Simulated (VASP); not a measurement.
# Which magnetic order does Sr3Ru2O7 take?

Is Sr3Ru2O7 a ferromagnet or an antiferromagnet at this level? The start is a cell from a database of measured crystal structures.

Method: PBE, DFT+U (Ru d 2 eV), spin-polarised, from parallel moments; plane waves and PAW (Sr_sv, Ru_pv, O), in the first sound run; inputs show where later runs differ, in VASP 6.6.1.

## Step 1: The structure

Symmetry: I4/mmm, No. 139, tetragonal system. The conventional cell has a = 3.890 Å, b = 3.890 Å, c = 20.552 Å, α = 90.00°, β = 90.00°, γ = 90.00°. Nearest to Sr lie 12 O at 2.75 to 2.77 Å. Nearest to Sr lie 9 O at 2.45 to 2.76 Å. Nearest to Ru lie 6 O at 1.95 to 2.01 Å. Nearest to O lie 2 Ru at 2.00 Å and 4 Sr at 2.75 Å. O has 1 Ru at 2.01 Å and 5 Sr at 2.45 to 2.76 Å nearest. O has 2 Ru at 1.95 Å and 4 Sr at 2.68 to 2.77 Å nearest. Farther neighbours and most contacts between anions are not listed.

As a file:

```xyz
12
Lattice="-1.9451 1.9451 10.2760 1.9451 -1.9451 10.2760 1.9451 1.9451 -10.2760" Properties=species:S:1:pos:R:3 pbc="T T T"
Sr    0.0000    0.0000   10.2760
Sr    0.0000    0.0000    6.4615
Sr    0.0000    0.0000   14.0904
Ru    0.0000    0.0000    1.9977
Ru    0.0000    0.0000   18.5543
O     0.0000    0.0000    0.0000
O     0.0000    0.0000    4.0117
O     0.0000    0.0000   16.5402
O     0.0000    1.9451    1.9750
O     1.9451    0.0000    1.9750
O     1.9451    0.0000    8.3009
O     0.0000    1.9451    8.3009
```

## Step 2: Magnetic order, 12 atoms, start order ferro

Each run starts from other signs of the moments at the same geometry and cutoff; gentle mixing helps it keep them. Any wave vector in a name is a fraction of the reciprocal vectors of the first cell as typed.

Input file INCAR:

```
SYSTEM = Sr3Ru2O7
PREC = Normal
ENCUT = 480
EDIFF = 1E-06
NELM = 150
ISMEAR = -1
SIGMA = 0.02
LREAL = .FALSE.
ALGO = Normal
GGA = PE
NBANDS = 61
ISPIN = 2
MAGMOM = 0 0 0 2 2 0 0 0 0 0 0 0
LDAU = .TRUE.
LDAUTYPE = 2
LDAUL = -1 2 -1
LDAUU = 0 2 0
LDAUJ = 0 0 0
LDAUPRINT = 1
LASPH = .TRUE.
LMAXMIX = 4
LORBIT = 11
LWAVE = .FALSE.
LCHARG = .TRUE.
KPAR = 4
AMIX = 0.2
BMIX = 1E-04
AMIX_MAG = 0.8
BMIX_MAG = 1E-04
```

Input file POSCAR:

```
Sr3Ru2O7
1.0
   -1.9451500000      1.9451500000     10.2759950000
    1.9451500000     -1.9451500000     10.2759950000
    1.9451500000      1.9451500000    -10.2759950000
Sr Ru O
3 2 7
Direct
    0.5000000000      0.5000000000      0.0000000000
    0.3144000000      0.3144000000      0.0000000000
    0.6856000000      0.6856000000      0.0000000000
    0.0972000000      0.0972000000      0.0000000000
    0.9028000000      0.9028000000      0.0000000000
    0.0000000000      0.0000000000      0.0000000000
    0.1952000000      0.1952000000      0.0000000000
    0.8048000000      0.8048000000      0.0000000000
    0.5961000000      0.0961000000      0.5000000000
    0.0961000000      0.5961000000      0.5000000000
    0.4039000000      0.9039000000      0.5000000000
    0.9039000000      0.4039000000      0.5000000000
```

Input file KPOINTS:

```
Automatic mesh
0
Gamma
10 10 10
0 0 0
```

PAW data sets: Sr_sv, Ru_pv and O (PBE family, release 64).

On the command line:

```
$ mpirun -np 4 vasp_std
```

Log:

```text
[banner, memory and clock lines left out]
running    4 mpi-ranks, on    1 nodes
 distrk:  each k-point on    1 cores,    4 groups
 distr:  one band on    1 cores,    1 groups

 POSCAR found type information on POSCAR SrRuO
 POSCAR found :  3 types and      12 ions
 LDA part: xc-table for (Slater+PW92), standard interpolation
 POSCAR, INCAR and KPOINTS ok, starting setup
 FFT: planning ... GRIDC
 FFT: planning ... GRID_SOFT
 FFT: planning ... GRID
 WAVECAR not read
 entering main loop
       N       E                     dE             d eps       ncg     rms          rms(c)
DAV:   1     0.850775814652E+03    0.85078E+03   -0.54136E+04 25064   0.155E+03
DAV:   2    -0.253250613801E+02   -0.87610E+03   -0.84538E+03 28179   0.419E+02
DAV:   3    -0.913236678620E+02   -0.65999E+02   -0.65418E+02 35963   0.109E+02
DAV:   4    -0.930256036340E+02   -0.17019E+01   -0.16978E+01 34555   0.152E+01
DAV:   5    -0.930793140025E+02   -0.53710E-01   -0.53689E-01 35363   0.213E+00    0.615E+01
DAV:   6    -0.782572842749E+02    0.14822E+02   -0.33331E+01 28512   0.289E+01    0.395E+01
DAV:   7    -0.777453515500E+02    0.51193E+00   -0.12605E+01 29983   0.155E+01    0.313E+01
DAV:   8    -0.776707365275E+02    0.74615E-01   -0.15221E+00 31818   0.744E+00    0.192E+01
DAV:   9    -0.779371474869E+02   -0.26641E+00   -0.82944E-01 31562   0.690E+00    0.132E+01
DAV:  10    -0.777047152046E+02    0.23243E+00   -0.53441E-01 30860   0.525E+00    0.348E+00
DAV:  11    -0.777066879671E+02   -0.19728E-02   -0.91639E-02 28904   0.133E+00    0.176E+00
DAV:  12    -0.777069855409E+02   -0.29757E-03   -0.60102E-03 33036   0.346E-01    0.970E-01
DAV:  13    -0.777064440151E+02    0.54153E-03   -0.33158E-03 36211   0.335E-01    0.522E-01
DAV:  14    -0.777066677687E+02   -0.22375E-03   -0.81093E-04 32751   0.142E-01    0.292E-01
DAV:  15    -0.777066144136E+02    0.53355E-04   -0.62683E-04 30734   0.173E-01    0.626E-02
DAV:  16    -0.777066117268E+02    0.26868E-05   -0.98916E-05 30491   0.490E-02    0.430E-02
DAV:  17    -0.777066074683E+02    0.42585E-05   -0.18891E-05 32464   0.218E-02    0.247E-02
DAV:  18    -0.777066066677E+02    0.80061E-06   -0.58575E-06 26248   0.138E-02
   1 F= -.77706607E+02 E0= -.77703098E+02  d E =-.701716E-02  mag=     4.0356
```

Wall time 15 min (4 MPI ranks of AMD EPYC 9R45, shared host); peak memory 6 GiB; 55 min of CPU time.

Lines that name or quote the potential files are left out of all logs, and their timing lines are given in words.

From OUTCAR (step 2):

```text
ion  position               nearest neighbor table
   1  0.500  0.500  0.000-   6 2.75   6 2.75   6 2.75   6 2.75  12 2.77   9 2.77  10 2.77   9 2.77
                            11 2.77  10 2.77  12 2.77  11 2.77   5 3.40   4 3.40   4 3.40   5 3.40
   2  0.314  0.314  0.000-   7 2.45  11 2.68  12 2.68  11 2.68  12 2.68   8 2.76   8 2.76   8 2.76
                             8 2.76   5 3.30   5 3.30   5 3.30   5 3.30   1 3.81   3 3.82   3 3.82
   3  0.686  0.686  0.000-   8 2.45   9 2.68  10 2.68   9 2.68  10 2.68   7 2.76   7 2.76   7 2.76
                             7 2.76   4 3.30   4 3.30   4 3.30   4 3.30   1 3.81   2 3.82   2 3.82
   4  0.097  0.097  0.000-   9 1.95  10 1.95  10 1.95   9 1.95   6 2.00   7 2.01   3 3.30   3 3.30
                             3 3.30   3 3.30   1 3.40   1 3.40   1 3.40   1 3.40
   5  0.903  0.903  0.000-  11 1.95  12 1.95  11 1.95  12 1.95   6 2.00   8 2.01   2 3.30   2 3.30
                             2 3.30   2 3.30   1 3.40   1 3.40   1 3.40   1 3.40
   6  0.000  0.000  0.000-   4 2.00   5 2.00   1 2.75   1 2.75   1 2.75   1 2.75
   7  0.195  0.195  0.000-   4 2.01   2 2.45   3 2.76   3 2.76   3 2.76   3 2.76
   8  0.805  0.805  0.000-   5 2.01   3 2.45   2 2.76   2 2.76   2 2.76   2 2.76
   9  0.596  0.096  0.500-   4 1.95   4 1.95   3 2.68   3 2.68   1 2.77   1 2.77
  10  0.096  0.596  0.500-   4 1.95   4 1.95   3 2.68   3 2.68   1 2.77   1 2.77
  11  0.404  0.904  0.500-   5 1.95   5 1.95   2 2.68   2 2.68   1 2.77   1 2.77
  12  0.904  0.404  0.500-   5 1.95   5 1.95   2 2.68   2 2.68   1 2.77   1 2.77

  LATTYP: Found a body centered tetragonal cell.
 ALAT       =     3.8903000000
 C/A-ratio  =     5.2828804976

 Subroutine GETGRP returns: Found 16 space group operations
 (whereof 16 operations were pure point group operations)

The static configuration has the point symmetry D_4h.

 Found    102 irreducible k-points:

   k-points           NKPTS =    102   k-points in BZ     NKDIM =    102   number of bands    NBANDS=     61

   dimension x,y,z NGX =    60 NGY =   60 NGZ =   60
   dimension x,y,z NGXF=   120 NGYF=  120 NGZF=  120

   ENCUT  =  480.0 eV  35.28 Ry    5.94 a.u.  19.00 19.00 19.00*2*pi/ulx,y,z

   NELECT =     100.0000    total number of electrons

 k-points in reciprocal lattice and weights: Automatic mesh
   0.00000000  0.00000000  0.00000000       0.001
   0.10000000 -0.00000000  0.00000000       0.008
   0.20000000 -0.00000000  0.00000000       0.008
   0.30000000 -0.00000000  0.00000000       0.008
   0.40000000 -0.00000000  0.00000000       0.008
   0.50000000  0.00000000  0.00000000       0.004
   0.10000000  0.10000000  0.00000000       0.008
   0.20000000  0.10000000  0.00000000       0.016
   0.30000000  0.10000000  0.00000000       0.016
[...]
-0.40000000 -0.40000000  0.40000000       0.002
   0.50000000  0.50000000  0.50000000       0.001

atom =   4  type =  2  l = 2

 onsite density matrix

spin component  1

  0.9302 -0.0000 -0.0000 -0.0000 -0.0000
 -0.0000  0.9254 -0.0000  0.0000  0.0000
 -0.0000 -0.0000  0.4282 -0.0000  0.0000
 -0.0000  0.0000 -0.0000  0.9254 -0.0000
 -0.0000  0.0000  0.0000 -0.0000  0.4173

spin component  2

  0.5152  0.0000  0.0000  0.0000 -0.0000
  0.0000  0.4595 -0.0000 -0.0000 -0.0000
  0.0000 -0.0000  0.3948 -0.0000 -0.0000
  0.0000 -0.0000 -0.0000  0.4595  0.0000
 -0.0000 -0.0000 -0.0000  0.0000  0.3854

 occupancies and eigenvectors

  o =  0.3854  v =  0.0000  0.0000  0.0000  0.0000  0.0000  0.0000 -0.0000 -0.0000  0.0000  1.0000      0.0000  0.0000  0.0000  0.0000  0.0000  0.0000  0.0000  0.0000  0.0000  0.0000
  o =  0.3948  v =  0.0000  0.0000  0.0000  0.0000  0.0000  0.0000  0.0000  1.0000  0.0000  0.0000      0.0000  0.0000  0.0000  0.0000  0.0000  0.0000  0.0000  0.0000  0.0000  0.0000
  o =  0.4173  v =  0.0000  0.0000  0.0000 -0.0000 -1.0000  0.0000  0.0000  0.0000  0.0000  0.0000      0.0000  0.0000  0.0000  0.0000  0.0000  0.0000  0.0000  0.0000  0.0000  0.0000
  o =  0.4282  v =  0.0000 -0.0000  1.0000 -0.0000  0.0000  0.0000  0.0000  0.0000  0.0000  0.0000      0.0000  0.0000  0.0000  0.0000  0.0000  0.0000  0.0000  0.0000  0.0000  0.0000
  o =  0.4595  v =  0.0000  0.0000  0.0000  0.0000  0.0000  0.0000 -0.0708 -0.0000  0.9975 -0.0000      0.0000  0.0000  0.0000  0.0000  0.0000  0.0000  0.0000  0.0000  0.0000  0.0000
  o =  0.4595  v =  0.0000  0.0000  0.0000  0.0000  0.0000  0.0000 -0.9975  0.0000 -0.0708 -0.0000      0.0000  0.0000  0.0000  0.0000  0.0000  0.0000  0.0000  0.0000  0.0000  0.0000
  o =  0.5152  v =  0.0000  0.0000  0.0000  0.0000  0.0000  1.0000  0.0000  0.0000  0.0000  0.0000      0.0000  0.0000  0.0000  0.0000  0.0000  0.0000  0.0000  0.0000  0.0000  0.0000
  o =  0.9254  v =  0.0000 -0.9979 -0.0000 -0.0644 -0.0000  0.0000  0.0000  0.0000  0.0000  0.0000      0.0000  0.0000  0.0000  0.0000  0.0000  0.0000  0.0000  0.0000  0.0000  0.0000
  o =  0.9254  v =  0.0000 -0.0644  0.0000  0.9979 -0.0000  0.0000  0.0000  0.0000  0.0000  0.0000      0.0000  0.0000  0.0000  0.0000  0.0000  0.0000  0.0000  0.0000  0.0000  0.0000
  o =  0.9302  v =  1.0000  0.0000  0.0000  0.0000  0.0000  0.0000  0.0000  0.0000  0.0000  0.0000      0.0000  0.0000  0.0000  0.0000  0.0000  0.0000  0.0000  0.0000  0.0000  0.0000

atom =   5  type =  2  l = 2

 onsite density matrix

spin component  1

  0.9302 -0.0000 -0.0000  0.0000 -0.0000
 -0.0000  0.9254  0.0000  0.0000 -0.0000
 -0.0000  0.0000  0.4282 -0.0000  0.0000
  0.0000  0.0000 -0.0000  0.9254 -0.0000
 -0.0000 -0.0000  0.0000 -0.0000  0.4173

spin component  2

  0.5152  0.0000  0.0000  0.0000  0.0000
  0.0000  0.4595  0.0000 -0.0000  0.0000
  0.0000  0.0000  0.3948 -0.0000 -0.0000
  0.0000 -0.0000 -0.0000  0.4595  0.0000
  0.0000  0.0000 -0.0000  0.0000  0.3854

 occupancies and eigenvectors

  o =  0.3854  v =  0.0000  0.0000  0.0000  0.0000  0.0000  0.0000 -0.0000 -0.0000 -0.0000 -1.0000      0.0000  0.0000  0.0000  0.0000  0.0000  0.0000  0.0000  0.0000  0.0000  0.0000
  o =  0.3948  v =  0.0000  0.0000  0.0000  0.0000  0.0000  0.0000  0.0000 -1.0000  0.0000  0.0000      0.0000  0.0000  0.0000  0.0000  0.0000  0.0000  0.0000  0.0000  0.0000  0.0000
  o =  0.4173  v =  0.0000  0.0000 -0.0000 -0.0000  1.0000  0.0000  0.0000  0.0000  0.0000  0.0000      0.0000  0.0000  0.0000  0.0000  0.0000  0.0000  0.0000  0.0000  0.0000  0.0000
  o =  0.4282  v =  0.0000 -0.0000 -1.0000 -0.0000 -0.0000  0.0000  0.0000  0.0000  0.0000  0.0000      0.0000  0.0000  0.0000  0.0000  0.0000  0.0000  0.0000  0.0000  0.0000  0.0000
  o =  0.4595  v =  0.0000  0.0000  0.0000  0.0000  0.0000  0.0000  0.9404  0.0000  0.3399 -0.0000      0.0000  0.0000  0.0000  0.0000  0.0000  0.0000  0.0000  0.0000  0.0000  0.0000
  o =  0.4595  v =  0.0000  0.0000  0.0000  0.0000  0.0000  0.0000 -0.3399  0.0000  0.9404  0.0000      0.0000  0.0000  0.0000  0.0000  0.0000  0.0000  0.0000  0.0000  0.0000  0.0000
  o =  0.5152  v =  0.0000  0.0000  0.0000  0.0000  0.0000  1.0000  0.0000  0.0000  0.0000  0.0000      0.0000  0.0000  0.0000  0.0000  0.0000  0.0000  0.0000  0.0000  0.0000  0.0000
  o =  0.9254  v =  0.0000  0.3868  0.0000 -0.9222 -0.0000  0.0000  0.0000  0.0000  0.0000  0.0000      0.0000  0.0000  0.0000  0.0000  0.0000  0.0000  0.0000  0.0000  0.0000  0.0000
  o =  0.9254  v =  0.0000 -0.9222  0.0000 -0.3868 -0.0000  0.0000  0.0000  0.0000  0.0000  0.0000      0.0000  0.0000  0.0000  0.0000  0.0000  0.0000  0.0000  0.0000  0.0000  0.0000
  o =  0.9302  v =  1.0000  0.0000  0.0000  0.0000  0.0000  0.0000  0.0000  0.0000  0.0000  0.0000      0.0000  0.0000  0.0000  0.0000  0.0000  0.0000  0.0000  0.0000  0.0000  0.0000

 average (electrostatic) potential at core
       1 -34.8409       2 -34.6399       3 -34.6399       4 -75.6113       5 -75.6113
       6 -69.9486       7 -69.3621       8 -69.3621       9 -70.2137      10 -70.2137
      11 -70.2137      12 -70.2137

 E-fermi :   5.7186

 spin component 1
 k-point     1 :       0.0000    0.0000    0.0000
  band No.  band energies     occupation
    ...
     50       3.5870      1.00000
     51       4.5200      1.00000
     52       4.5200      1.00000
     53       5.6748      0.89908
     54       5.6787      0.87995
     55       6.4847      0.00000
     56       8.1376      0.00000
     57       8.6223      0.00000
     58       8.6869      0.00000
     59       9.5020      0.00000
    ...

 k-point     2 :       0.1000   -0.0000    0.0000
  band No.  band energies     occupation
    ...
     48       3.0921      1.00000
     49       3.5315      1.00000
     50       3.5787      1.00000
     51       4.4645      1.00000
     52       4.4933      1.00000
     53       6.0304      0.00000
     54       6.0813      0.00000
     55       6.7031      0.00000
     56       8.3307      0.00000
     57       8.7637      0.00000
    ...

 k-point     3 :       0.2000   -0.0000    0.0000
  band No.  band energies     occupation
    ...
     48       3.5614      1.00000
     49       3.6060      1.00000
     50       3.7080      1.00000
     51       4.3764      1.00000
     52       4.4281      1.00000
     53       6.2564      0.00000
     54       6.6144      0.00000
     55       7.5323      0.00000
     56       8.9381      0.00000
     57       9.1541      0.00000
    ...

 k-point     4 :       0.3000   -0.0000    0.0000
  band No.  band energies     occupation
    ...
     48       4.1687      1.00000
     49       4.2198      1.00000
     50       4.2337      1.00000
     51       4.3594      1.00000
     52       4.4485      1.00000
     53       6.3269      0.00000
     54       6.8675      0.00000
     55       8.4013      0.00000
     56       9.6439      0.00000
     57       9.7316      0.00000
    ...

 k-point     5 :       0.4000   -0.0000    0.0000
  band No.  band energies     occupation
    ...
     48       4.2968      1.00000
     49       4.6564      1.00000
     50       4.6743      1.00000
     51       4.7092      1.00000
     52       4.7154      1.00000
     53       6.3619      0.00000
     54       6.9616      0.00000
     55       8.9921      0.00000
     56      10.0613      0.00000
     57      10.2601      0.00000
    ...

 k-point     6 :       0.5000    0.0000    0.0000
  band No.  band energies     occupation
    ...
     48       4.2780      1.00000
     49       4.8341      1.00000
     50       4.8486      1.00000
     51       4.8494      1.00000
     52       4.8915      1.00000
     53       6.3732      0.00000
     54       6.9856      0.00000
     55       9.2018      0.00000
     56      10.2140      0.00000
     57      10.4376      0.00000
    ...

  Total        7.3691768      7.3691768      3.2746797      0.0000000      0.0000000      0.0000000
  in kB       75.9170784     75.9170784     33.7356702      0.0000000      0.0000000      0.0000000
  external PRESSURE =      61.8566090 kB  Pullay stress =       0.0000000 kB

  energy-cutoff  :      480.00
  volume of cell :      155.52
      direct lattice vectors                 reciprocal lattice vectors
    -1.945150000  1.945150000 10.275995000     0.000000000  0.257049585  0.048657089
     1.945150000 -1.945150000 10.275995000     0.257049585  0.000000000  0.048657089
     1.945150000  1.945150000-10.275995000     0.257049585  0.257049585  0.000000000

 POSITION                                       TOTAL-FORCE (eV/Angst)
 -----------------------------------------------------------------------------------
      0.00000      0.00000     10.27599        -0.000000     -0.000000     -0.000000
      0.00000      0.00000      6.46155         0.000000      0.000000      0.197765
      0.00000      0.00000     14.09044         0.000000      0.000000     -0.197765
      0.00000      0.00000      1.99765        -0.000000     -0.000000      0.127161
      0.00000      0.00000     18.55434        -0.000000     -0.000000     -0.127161
      0.00000      0.00000      0.00000        -0.000000     -0.000000     -0.000000
      0.00000      0.00000      4.01175         0.000000      0.000000      0.247066
      0.00000      0.00000     16.54024        -0.000000     -0.000000     -0.247066
      0.00000      1.94515      1.97505        -0.000000      0.000000      0.051631
      1.94515      0.00000      1.97505         0.000000     -0.000000      0.051631
      1.94515      0.00000      8.30095         0.000000     -0.000000     -0.051631
      0.00000      1.94515      8.30095        -0.000000      0.000000     -0.051631
 -----------------------------------------------------------------------------------
    total drift:                               -0.000000     -0.000000      0.000000

  FREE ENERGIE OF THE ION-ELECTRON SYSTEM (eV)
  ---------------------------------------------------
  free  energy   TOTEN  =       -77.7066066677 eV

  energy  without entropy=      -77.6995895047  energy(sigma->0) =      -77.70309809

 total charge
# of ion       s       p       d       tot
------------------------------------------
    1        1.997   5.791   0.199   7.987
    2        2.003   5.797   0.228   8.028
    3        2.003   5.797   0.228   8.028
    4        0.351   6.385   5.786  12.521
    5        0.351   6.385   5.786  12.521
    6        1.561   3.464   0.000   5.025
    7        1.561   3.420   0.000   4.981
    8        1.561   3.420   0.000   4.981
    9        1.560   3.497   0.000   5.056
   10        1.560   3.497   0.000   5.056
   11        1.560   3.497   0.000   5.056
   12        1.560   3.497   0.000   5.056
--------------------------------------------------
tot         17.627  54.445  12.226  84.298

 magnetization (x)
# of ion       s       p       d       tot
------------------------------------------
    1        0.002   0.004   0.006   0.011
    2        0.001   0.002   0.001   0.004
    3        0.001   0.002   0.001   0.004
    4        0.002   0.005   1.410   1.417
    5        0.002   0.005   1.410   1.417
    6        0.003   0.163   0.000   0.167
    7        0.001   0.043   0.000   0.044
    8        0.001   0.043   0.000   0.044
    9        0.002   0.160   0.000   0.162
   10        0.002   0.160   0.000   0.162
   11        0.002   0.160   0.000   0.162
   12        0.002   0.160   0.000   0.162
--------------------------------------------------
tot          0.021   0.907   2.829   3.757

[... 6 further parts left out ...]
```

The magnetic state follows from one typed start and may not be the lowest.

This step gave:

| Item | Value |
| --- | --- |
| electronic cycles | 18 |
| electrons | 100 |
| free energy (TOTEN) | -77.7066 eV |
| energy at zero smearing | -77.7031 eV |
| Fermi energy | 5.719 eV |
| moment of the cell, from the last line of the log | 4.036 μB |
| metallic | yes |

Spin moment in the PAW sphere by atom:

```tsv
atom	spin moment in the PAW sphere (μB)
Sr1	0.01
Sr2	0.00
Sr3	0.00
Ru4	1.42
Ru5	1.42
O6	0.17
O7	0.04
O8	0.04
O9	0.16
O10	0.16
O11	0.16
O12	0.16
```

Force by atom:

```tsv
atom	x (eV/Å)	y (eV/Å)	z (eV/Å)	size
Sr1	0.000	0.000	0.000	0.000
Sr2	0.000	0.000	0.198	0.198
Sr3	0.000	0.000	-0.198	0.198
Ru4	0.000	0.000	0.127	0.127
Ru5	0.000	0.000	-0.127	0.127
O6	0.000	0.000	0.000	0.000
O7	0.000	0.000	0.247	0.247
O8	0.000	0.000	-0.247	0.247
O9	0.000	0.000	0.052	0.052
O10	0.000	0.000	0.052	0.052
O11	0.000	0.000	-0.052	0.052
O12	0.000	0.000	-0.052	0.052
```

(Part 1 of 3 ends here.)

[Lines on the potential files, build, host, timing and source positions are cut from VASP's logs without a mark.]

[Logs are printed without paths, hosts, clocks, repeated set-up lines and the standing remarks that a program may print on its own settings, such as how far it seeks lower states.]

[Hosts, paths, dates, database ids (printed as entryN), source tags and the programs' standing remarks are cut or masked in the printed files.]

[Runs that stopped without an error message from VASP are left out.]

[In band tables of VASP the shares of atoms and orbitals are scaled to a sum of 1 inside the atoms' spheres.]
